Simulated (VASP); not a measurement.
**From an unnamed-code input to VASP: CaAlSiH (strained database structure)**

Unnamed-code input

```yaml
crystal:
  lattice:
    - [4.1278463467, 0.0, 0.0]
    - [-2.0639231734, 3.5748197991, 0.0]
    - [0.0, 0.0, 4.7784993905]
  atoms:
    - { symbol: Ca, position: [0.0, 0.0, 0.9962081391] }
    - { symbol: Al, position: [0.6666666667, 0.3333333333, 0.454557299] }
    - { symbol: Si, position: [0.3333333333, 0.6666666667, 0.5645408913] }
    - { symbol: H, position: [0.6666666667, 0.3333333333, 0.0913936707] }
kpoints:
  mp_grid: { grid: [12, 12, 6] }
  band_path:
    path:
      - [0.0, 0.0, 0.0]
      - [0.5, 0.0, 0.0]
      - [0.3333333333, 0.3333333333, 0.0]
      - [0.0, 0.0, 0.5]
      - [0.5, 0.0, 0.5]
      - [0.3333333333, 0.3333333333, 0.5]
      - [0.0, 0.5, 0.0]
    npoints: 1
hamiltonian:
  xc: pbe
scf:
  occupations: { method: fermi_dirac, width: 0.02 }
  n_extra_bands: 5
output:
  forces: true
  stress: true
  eigenvalues: true
  write_density: true
  write_potential: true
  elf: true
  volumetric_format: npy
```

Question: Write VASP inputs for this cell and level of theory.

Answer: 

INCAR

```
LREAL = .FALSE.
IBRION = -1
LASPH = .TRUE.
NSW = 0
LELF = .TRUE.
GGA = PE
LCHARG = .TRUE.
ISMEAR = -1
LWAVE = .FALSE.
PREC = Accurate
NBANDS = 17
SIGMA = 0.02
ISIF = 2
ENCUT = 520
NELM = 120
EDIFF = 1E-7
```

KPOINTS

```
KPOINTS created by Atomic Simulation Environment
0
Gamma
12 12 6
0 0 0
```

KPOINTS_OPT

```
special points
7
Reciprocal
0.0000000000 0.0000000000 0.0000000000 1
0.5000000000 0.0000000000 0.0000000000 1
0.3333333333 0.3333333333 0.0000000000 1
0.0000000000 0.0000000000 0.5000000000 1
0.5000000000 0.0000000000 0.5000000000 1
0.3333333333 0.3333333333 0.5000000000 1
0.0000000000 0.5000000000 0.0000000000 1
```

POSCAR

```
Ca Al Si H
 1.0000000000000000
     4.1278463466647892    0.0000000000288674    0.0000000000000000
    -2.0639231733573946    3.5748197991160602    0.0000000000000000
     0.0000000000000000    0.0000000000000000    4.7784993905000004
 Ca  Al  Si  H
   1   1   1   1
Cartesian
 -0.0000000000000001 -0.0000000000000001  4.7603799854997568
  2.0639231733240608  1.1916065997245981  2.1721017759887760
 -0.0000000000166671  2.3832131994203301  2.6976583047594076
  2.0639231733240608  1.1916065997245981  0.4367245997184093
```

VASP ran with the recommended PBE PAW datasets (18 valence electrons in the cell). Other inputs would serve too.

```tsv
	unnamed code	VASP
gap between bands v and c	0.44 eV	0.43 eV
least direct gap	1.24 eV	1.24 eV
pressure	0.1 GPa	0.1 GPa
largest force	0.13 eV/Å	0.13 eV/Å
```

The two codes use different PAW datasets and cutoffs. VASP's cell holds 18 valence electrons and the unnamed code's 18. The unnamed code's stress includes a Pulay correction; VASP's doesn't.

Time and hardware: the PBE single point behind this (4 atoms in its input) needed 95 s of wall time on one MPI rank of Intel Xeon Platinum 8488C. Command: `mpirun -np 1 vasp_std`. The host was shared with other jobs, which can slow a run.
